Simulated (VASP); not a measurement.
# SrFe2As2 (I4/mmm) in VASP: relaxation of cell and atoms with LDA+U

Aim: the relaxation of cell and atoms of SrFe2As2 with LDA+U.

Program: VASP 6.6.1. These are calculated values, not measurements. Logs are shortened: lines on timing, memory, paths and dates and some standing lists are left out, and cuts for length are marked.

## Step 1: The cell of the first run

The structure is tetragonal, space group I4/mmm (No. 139). Conventional cell: a = 3.924 Å, b = 3.924 Å, c = 12.364 Å, α = 90.00°, β = 90.00°, γ = 90.00°. Sr (site symmetry 4/mmm) has 10 As at 3.27 to 4.45 Å and 8 Fe at 3.66 Å and 4 Sr at 3.92 Å within 4.5 Å. Fe (site symmetry -4m2) has 4 As at 2.39 Å and 4 Fe at 2.77 Å within 3.2 Å. As (site symmetry 4mm) has 4 Fe at 2.39 Å and 4 Sr at 3.27 Å within 3.3 Å.

## Step 2: Relaxation of cell and atoms, LDA+U, collinear spin, antiferromagnetic start

The input, INCAR:

```
PREC = Accurate
ENCUT = 600
EDIFF = 1E-7
ISMEAR = 0
SIGMA = 0.1
LREAL = F
LASPH = T
NELM = 150
ALGO = Normal
ISIF = 3
LWAVE = F
LCHARG = F
ISPIN = 2
MAGMOM = 0 4 -4 0 0
LORBIT = 11
LMAXMIX = 4
LDAU = T
LDAUTYPE = 2
LDAUL = -1 2 -1
LDAUU = 0 5.3 0
LDAUJ = 0 0 0
LDAUPRINT = 1
IBRION = 2
NSW = 80
EDIFFG = -0.005
KPAR = 4
```

The input, KPOINTS:

```
Automatic mesh
0
Gamma
  10 10 10
```

The input, POSCAR:

```
SrFe2As2
1.0
   -1.9621500000      1.9621500000      6.1822000000
    1.9621500000     -1.9621500000      6.1822000000
    1.9621500000      1.9621500000     -6.1822000000
Sr Fe As
1 2 2
Direct
    0.0000000000      0.0000000000      0.0000000000
    0.2500000000      0.7500000000      0.5000000000
    0.7500000000      0.2500000000      0.5000000000
    0.3600000000      0.3600000000      0.0000000000
    0.6400000000      0.6400000000      0.0000000000
```

Potentials or basis: VASP PAW LDA potentials, release 64 (Sr_sv, Fe, As).

Command:

```sh
$ cat potpaw_LDA.64/Sr_sv/POTCAR potpaw_LDA.64/Fe/POTCAR potpaw_LDA.64/As/POTCAR > POTCAR
$ mpirun -np 4 vasp_std > vasp.out
```

OUTCAR:

```text
PREC = Accurate
   ENCUT = 600
   EDIFF = 1E-7
   ISMEAR = 0
   LREAL = F
   LASPH = T
   NELM = 150
   ISIF = 3
   ISPIN = 2
   LORBIT = 11
   IBRION = 2
   NSW = 80
   EDIFFG = -0.005

 ion  position               nearest neighbor table
   1  0.000  0.000  0.000-   5 3.27   5 3.27   5 3.27   4 3.27   5 3.27   4 3.27   4 3.27   4 3.27
                             3 3.66   3 3.66   2 3.66   2 3.66   2 3.66   3 3.66   2 3.66   3 3.66
   2  0.250  0.750  0.500-   4 2.39   5 2.39   4 2.39   5 2.39   3 2.77   3 2.77   3 2.77   3 2.77
                             1 3.66   1 3.66   1 3.66   1 3.66
   3  0.750  0.250  0.500-   4 2.39   5 2.39   4 2.39   5 2.39   2 2.77   2 2.77   2 2.77   2 2.77
                             1 3.66   1 3.66   1 3.66   1 3.66
   4  0.360  0.360  0.000-   2 2.39   3 2.39   2 2.39   3 2.39   1 3.27   1 3.27   1 3.27   1 3.27

   5  0.640  0.640  0.000-   2 2.39   3 2.39   2 2.39   3 2.39   1 3.27   1 3.27   1 3.27   1 3.27

  LATTYP: Found a body centered tetragonal cell.
 ALAT       =     3.9243000000
 C/A-ratio  =     3.1507275183

  Lattice vectors:

 A1 = (  -1.9621500000,   1.9621500000,   6.1822000000)
 A2 = (   1.9621500000,  -1.9621500000,   6.1822000000)
 A3 = (   1.9621500000,   1.9621500000,  -6.1822000000)

Analysis of symmetry for initial positions (statically):
=====================================================================
 Subroutine PRICEL returns:
 Original cell was already a primitive cell.

 Routine SETGRP: Setting up the symmetry group for a
 body centered tetragonal supercell.

 Subroutine GETGRP returns: Found 16 space group operations
 (whereof 16 operations were pure point group operations)
 out of a pool of 16 trial point group operations.

The static configuration has the point symmetry D_4h.

Analysis of symmetry for dynamics (positions and initial velocities):
=====================================================================
 Subroutine PRICEL returns:
 Original cell was already a primitive cell.

 Routine SETGRP: Setting up the symmetry group for a
 body centered tetragonal supercell.

 Subroutine GETGRP returns: Found 16 space group operations
 (whereof 16 operations were pure point group operations)
 out of a pool of 16 trial point group operations.

The dynamic configuration has the point symmetry D_4h.

Analysis of structural, dynamic, and magnetic symmetry:
=====================================================================
 Subroutine PRICEL returns:
 Original cell was already a primitive cell.

 Routine SETGRP: Setting up the symmetry group for a
 body centered tetragonal supercell.

 Subroutine GETGRP returns: Found 16 space group operations
 (whereof 16 operations were pure point group operations)
 out of a pool of 16 trial point group operations.

The overall configuration has the point symmetry D_4h.

 Subroutine INISYM returns: Found 16 space group operations
 (whereof 16 operations are pure point group operations),
 and found     1 'primitive' translations

----------------------------------------------------------------------------------------

                                     Primitive cell

  volume of cell :      95.2067

  direct lattice vectors                    reciprocal lattice vectors
[... 137 lines left out ...]

 number of electron      36.0000000 magnetization       0.0000000

 number of electron      36.0000000 magnetization      -0.0000000

 Free energy of the ion-electron system (eV)
  ---------------------------------------------------
  ext. energy  EPLUGINS =         0.00000000
  ---------------------------------------------------
  free energy    TOTEN  =       -25.98377440 eV

  energy without entropy =      -25.96793003  energy(sigma->0) =      -25.97585221

------------------------ aborting loop because EDIFF is reached ----------------------------------------

  FORCE on cell =-STRESS in cart. coord.  units (eV):
  Direction    XX          YY          ZZ          XY          YZ          ZX
  --------------------------------------------------------------------------------------
  -------------------------------------------------------------------------------------
  Total        1.6155167      1.6155167      1.5084401      0.0000000     -0.0000000      0.0000000
  in kB       27.1865804     27.1865804     25.3846520      0.0000000     -0.0000000      0.0000000
  external PRESSURE =      26.5859376 kB  Pullay stress =       0.0000000 kB
[... 190 lines left out ...]
--------------------------------------- Ionic step        6  -------------------------------------------

 number of electron      36.0000001 magnetization       0.0000000

atom =   2  type =  2  l = 2

 onsite density matrix

spin component  1

  0.9273  0.0000  0.0000  0.0000 -0.0000
  0.0000  0.9413 -0.0000 -0.0000  0.0000
  0.0000 -0.0000  0.9416 -0.0000 -0.0000
  0.0000 -0.0000 -0.0000  0.9413  0.0000
 -0.0000  0.0000 -0.0000  0.0000  0.9601

spin component  2

  0.1006  0.0000  0.0000 -0.0000  0.0000
  0.0000  0.6609 -0.0000  0.0000 -0.0000
  0.0000 -0.0000  0.0566  0.0000  0.0000
 -0.0000  0.0000  0.0000  0.6609 -0.0000
  0.0000 -0.0000  0.0000 -0.0000  0.1465

 occupancies and eigenvectors

  o =  0.0566  v =  0.0000  0.0000  0.0000  0.0000  0.0000  0.0000  0.0000  1.0000 -0.0000 -0.0000      0.0000  0.0000  0.0000  0.0000  0.0000  0.0000  0.0000  0.0000  0.0000  0.0000
  o =  0.1006  v =  0.0000  0.0000  0.0000  0.0000  0.0000  1.0000  0.0000  0.0000  0.0000  0.0000      0.0000  0.0000  0.0000  0.0000  0.0000  0.0000  0.0000  0.0000  0.0000  0.0000
  o =  0.1465  v =  0.0000  0.0000  0.0000  0.0000  0.0000  0.0000 -0.0000 -0.0000 -0.0000 -1.0000      0.0000  0.0000  0.0000  0.0000  0.0000  0.0000  0.0000  0.0000  0.0000  0.0000
  o =  0.6609  v =  0.0000  0.0000  0.0000  0.0000  0.0000  0.0000 -0.1149 -0.0000 -0.9934  0.0000      0.0000  0.0000  0.0000  0.0000  0.0000  0.0000  0.0000  0.0000  0.0000  0.0000
  o =  0.6609  v =  0.0000  0.0000  0.0000  0.0000  0.0000  0.0000 -0.9934 -0.0000  0.1149 -0.0000      0.0000  0.0000  0.0000  0.0000  0.0000  0.0000  0.0000  0.0000  0.0000  0.0000
  o =  0.9273  v =  1.0000  0.0000  0.0000  0.0000  0.0000  0.0000  0.0000  0.0000  0.0000  0.0000      0.0000  0.0000  0.0000  0.0000  0.0000  0.0000  0.0000  0.0000  0.0000  0.0000
  o =  0.9413  v =  0.0000  0.9970  0.0000 -0.0776  0.0000  0.0000  0.0000  0.0000  0.0000  0.0000      0.0000  0.0000  0.0000  0.0000  0.0000  0.0000  0.0000  0.0000  0.0000  0.0000
  o =  0.9413  v =  0.0000  0.0776 -0.0000  0.9970  0.0000  0.0000  0.0000  0.0000  0.0000  0.0000      0.0000  0.0000  0.0000  0.0000  0.0000  0.0000  0.0000  0.0000  0.0000  0.0000
  o =  0.9416  v =  0.0000  0.0000 -1.0000 -0.0000 -0.0000  0.0000  0.0000  0.0000  0.0000  0.0000      0.0000  0.0000  0.0000  0.0000  0.0000  0.0000  0.0000  0.0000  0.0000  0.0000
  o =  0.9601  v =  0.0000  0.0000  0.0000  0.0000 -1.0000  0.0000  0.0000  0.0000  0.0000  0.0000      0.0000  0.0000  0.0000  0.0000  0.0000  0.0000  0.0000  0.0000  0.0000  0.0000

atom =   3  type =  2  l = 2

 onsite density matrix

spin component  1

  0.1006  0.0000  0.0000 -0.0000 -0.0000
  0.0000  0.6609 -0.0000  0.0000 -0.0000
  0.0000 -0.0000  0.0566  0.0000  0.0000
 -0.0000  0.0000  0.0000  0.6609  0.0000
 -0.0000 -0.0000  0.0000  0.0000  0.1465

spin component  2

  0.9273 -0.0000  0.0000  0.0000  0.0000
 -0.0000  0.9413  0.0000 -0.0000  0.0000
  0.0000  0.0000  0.9416 -0.0000 -0.0000
  0.0000 -0.0000 -0.0000  0.9413 -0.0000
  0.0000  0.0000 -0.0000 -0.0000  0.9601

 occupancies and eigenvectors

  o =  0.0566  v =  0.0000 -0.0000 -1.0000  0.0000  0.0000  0.0000  0.0000  0.0000  0.0000  0.0000      0.0000  0.0000  0.0000  0.0000  0.0000  0.0000  0.0000  0.0000  0.0000  0.0000
  o =  0.1006  v =  1.0000  0.0000  0.0000  0.0000  0.0000  0.0000  0.0000  0.0000  0.0000  0.0000      0.0000  0.0000  0.0000  0.0000  0.0000  0.0000  0.0000  0.0000  0.0000  0.0000
  o =  0.1465  v =  0.0000  0.0000  0.0000 -0.0000  1.0000  0.0000  0.0000  0.0000  0.0000  0.0000      0.0000  0.0000  0.0000  0.0000  0.0000  0.0000  0.0000  0.0000  0.0000  0.0000
  o =  0.6609  v =  0.0000  0.6147  0.0000 -0.7888 -0.0000  0.0000  0.0000  0.0000  0.0000  0.0000      0.0000  0.0000  0.0000  0.0000  0.0000  0.0000  0.0000  0.0000  0.0000  0.0000
  o =  0.6609  v =  0.0000  0.7888  0.0000  0.6147 -0.0000  0.0000  0.0000  0.0000  0.0000  0.0000      0.0000  0.0000  0.0000  0.0000  0.0000  0.0000  0.0000  0.0000  0.0000  0.0000
  o =  0.9273  v =  0.0000  0.0000  0.0000  0.0000  0.0000  1.0000  0.0000  0.0000  0.0000  0.0000      0.0000  0.0000  0.0000  0.0000  0.0000  0.0000  0.0000  0.0000  0.0000  0.0000
  o =  0.9413  v =  0.0000  0.0000  0.0000  0.0000  0.0000  0.0000  0.9904 -0.0000  0.1381  0.0000      0.0000  0.0000  0.0000  0.0000  0.0000  0.0000  0.0000  0.0000  0.0000  0.0000
  o =  0.9413  v =  0.0000  0.0000  0.0000  0.0000  0.0000  0.0000 -0.1381 -0.0000  0.9904 -0.0000      0.0000  0.0000  0.0000  0.0000  0.0000  0.0000  0.0000  0.0000  0.0000  0.0000
  o =  0.9416  v =  0.0000  0.0000  0.0000  0.0000  0.0000  0.0000  0.0000  1.0000  0.0000  0.0000      0.0000  0.0000  0.0000  0.0000  0.0000  0.0000  0.0000  0.0000  0.0000  0.0000
  o =  0.9601  v =  0.0000  0.0000  0.0000  0.0000  0.0000  0.0000  0.0000  0.0000 -0.0000 -1.0000      0.0000  0.0000  0.0000  0.0000  0.0000  0.0000  0.0000  0.0000  0.0000  0.0000

 number of electron      36.0000001 magnetization      -0.0000000

 Free energy of the ion-electron system (eV)
  ---------------------------------------------------
  ext. energy  EPLUGINS =         0.00000000
  ---------------------------------------------------
  free energy    TOTEN  =       -26.03787273 eV

  energy without entropy =      -26.02122638  energy(sigma->0) =      -26.02954955

 E-fermi :   4.7984     XC(G=0): -10.6955

 val. band max:        4.7929627047   @ k =  -0.3000   0.4000   0.1000
 cond. band min:       4.8021353141   @ k =  -0.2000   0.3000   0.2000
 fundamental gap:      0.0091726094
 Fermi energy:         4.7984090451

 spin component 1

 k-point     1 :       0.0000    0.0000    0.0000
  band No.  band energies     occupation
      1     -30.4764      1.00000
      2     -12.6639      1.00000
      3     -12.5374      1.00000
      4     -12.5374      1.00000
      5      -7.4365      1.00000
      6      -5.8610      1.00000
[... 1227 lines left out ...]
  FREE ENERGIE OF THE ION-ELECTRON SYSTEM (eV)
  ---------------------------------------------------
  free  energy   TOTEN  =       -26.0378727268 eV

  energy  without entropy=      -26.0212263751  energy(sigma->0) =      -26.02954955

 reached required accuracy - stopping structural energy minimisation

 total charge

# of ion       s       p       d       tot
------------------------------------------
    1        2.010   5.761   0.237   8.008
    2        0.403   0.463   6.310   7.176
    3        0.403   0.463   6.310   7.176
    4        1.219   1.621   0.044   2.884
    5        1.219   1.621   0.044   2.884
--------------------------------------------------
tot          5.253   9.930  12.945  28.128

 magnetization (x)

# of ion       s       p       d       tot
------------------------------------------
    1        0.000   0.000   0.000   0.000
    2        0.034   0.055   3.081   3.170
    3       -0.034  -0.055  -3.081  -3.170
    4        0.000   0.000   0.000   0.000
    5        0.000   0.000   0.000   0.000
--------------------------------------------------
tot          0.000   0.000   0.000   0.000
```

It took 18 min on 4 MPI ranks of Intel Xeon 6975P-C (Granite Rapids), shared host; peak memory 0.73 GiB.

What came out:

```yaml
Free_energy: -26.0379 eV
Relaxed_volume: 19.46 Å³/atom
Relaxed_cell: a = 6.841 Å, b = 6.841 Å, c = 6.841 Å, α = 146.46°, β = 146.46°, γ = 48.16°
Space_group_after_relaxing_to_0.1_Å: I4/mmm (No. 139)
Energy_gained_by_relaxing: 10.8 meV/atom
Ionic_steps: 6
Pressure_after_relaxing: 0.0 GPa
Largest_force_after_relaxing: 0.003 eV/Å
Band_gap_on_the_k_mesh: zero (filled and empty bands overlap)
Net_moment: 0.00 μB per cell
Site_moments: Sr +0.00; Fe +3.17, -3.17; As +0.00 μB
Valence_electrons_inside_the_program's_atomic_spheres: Sr 8.01; Fe 7.18; As 2.88
```

Forces on the atoms (eV/Å):
```
Sr   0.000  0.000  0.000
Fe   0.000  0.000  0.000
Fe   0.000  0.000  0.000
As   0.000  0.000  0.003
As   0.000  0.000 -0.003
```

The path:
```
step  energy change (eV)  largest force (eV/Å)  pressure (GPa)  volume (Å³)
   1              0.0000                0.6991            2.66        95.21
   2             -0.0422                0.0852           -1.32        99.63
   3             -0.0457                0.2117           -0.52        98.64
   4             -0.0514                0.1218           -0.29        98.06
   5             -0.0540                0.0135            0.05        97.22
   6             -0.0541                0.0034            0.02        97.32
```

Final structure:
```cif
data_structure
_symmetry_space_group_name_H-M 'P 1'
_symmetry_Int_Tables_number 1
_cell_length_a 6.8408
_cell_length_b 6.8408
_cell_length_c 6.8408
_cell_angle_alpha 146.460
_cell_angle_beta 146.460
_cell_angle_gamma 48.164
_cell_volume 97.32
loop_
_atom_site_label
_atom_site_type_symbol
_atom_site_fract_x
_atom_site_fract_y
_atom_site_fract_z
_atom_site_occupancy
Sr1 Sr 0.00000 0.00000 0.00000 1
Fe1 Fe 0.25000 0.75000 0.50000 1
Fe2 Fe 0.75000 0.25000 0.50000 1
As1 As 0.36432 0.36432 0.00000 1
As2 As 0.63568 0.63568 0.00000 1
```

Eigenvalues of the final occupation matrices:
```
    site  spin  trace               eigenvalues
site 2 d     1   4.71  0.93 0.94 0.94 0.94 0.96
site 2 d     2   1.63  0.06 0.10 0.15 0.66 0.66
site 3 d     1   1.63  0.06 0.10 0.15 0.66 0.66
site 3 d     2   4.71  0.93 0.94 0.94 0.94 0.96
```

Caveat: the antiferromagnetic order is the one typed at the start, and another may lie lower; the U is typed as a test and isn't derived for this compound.
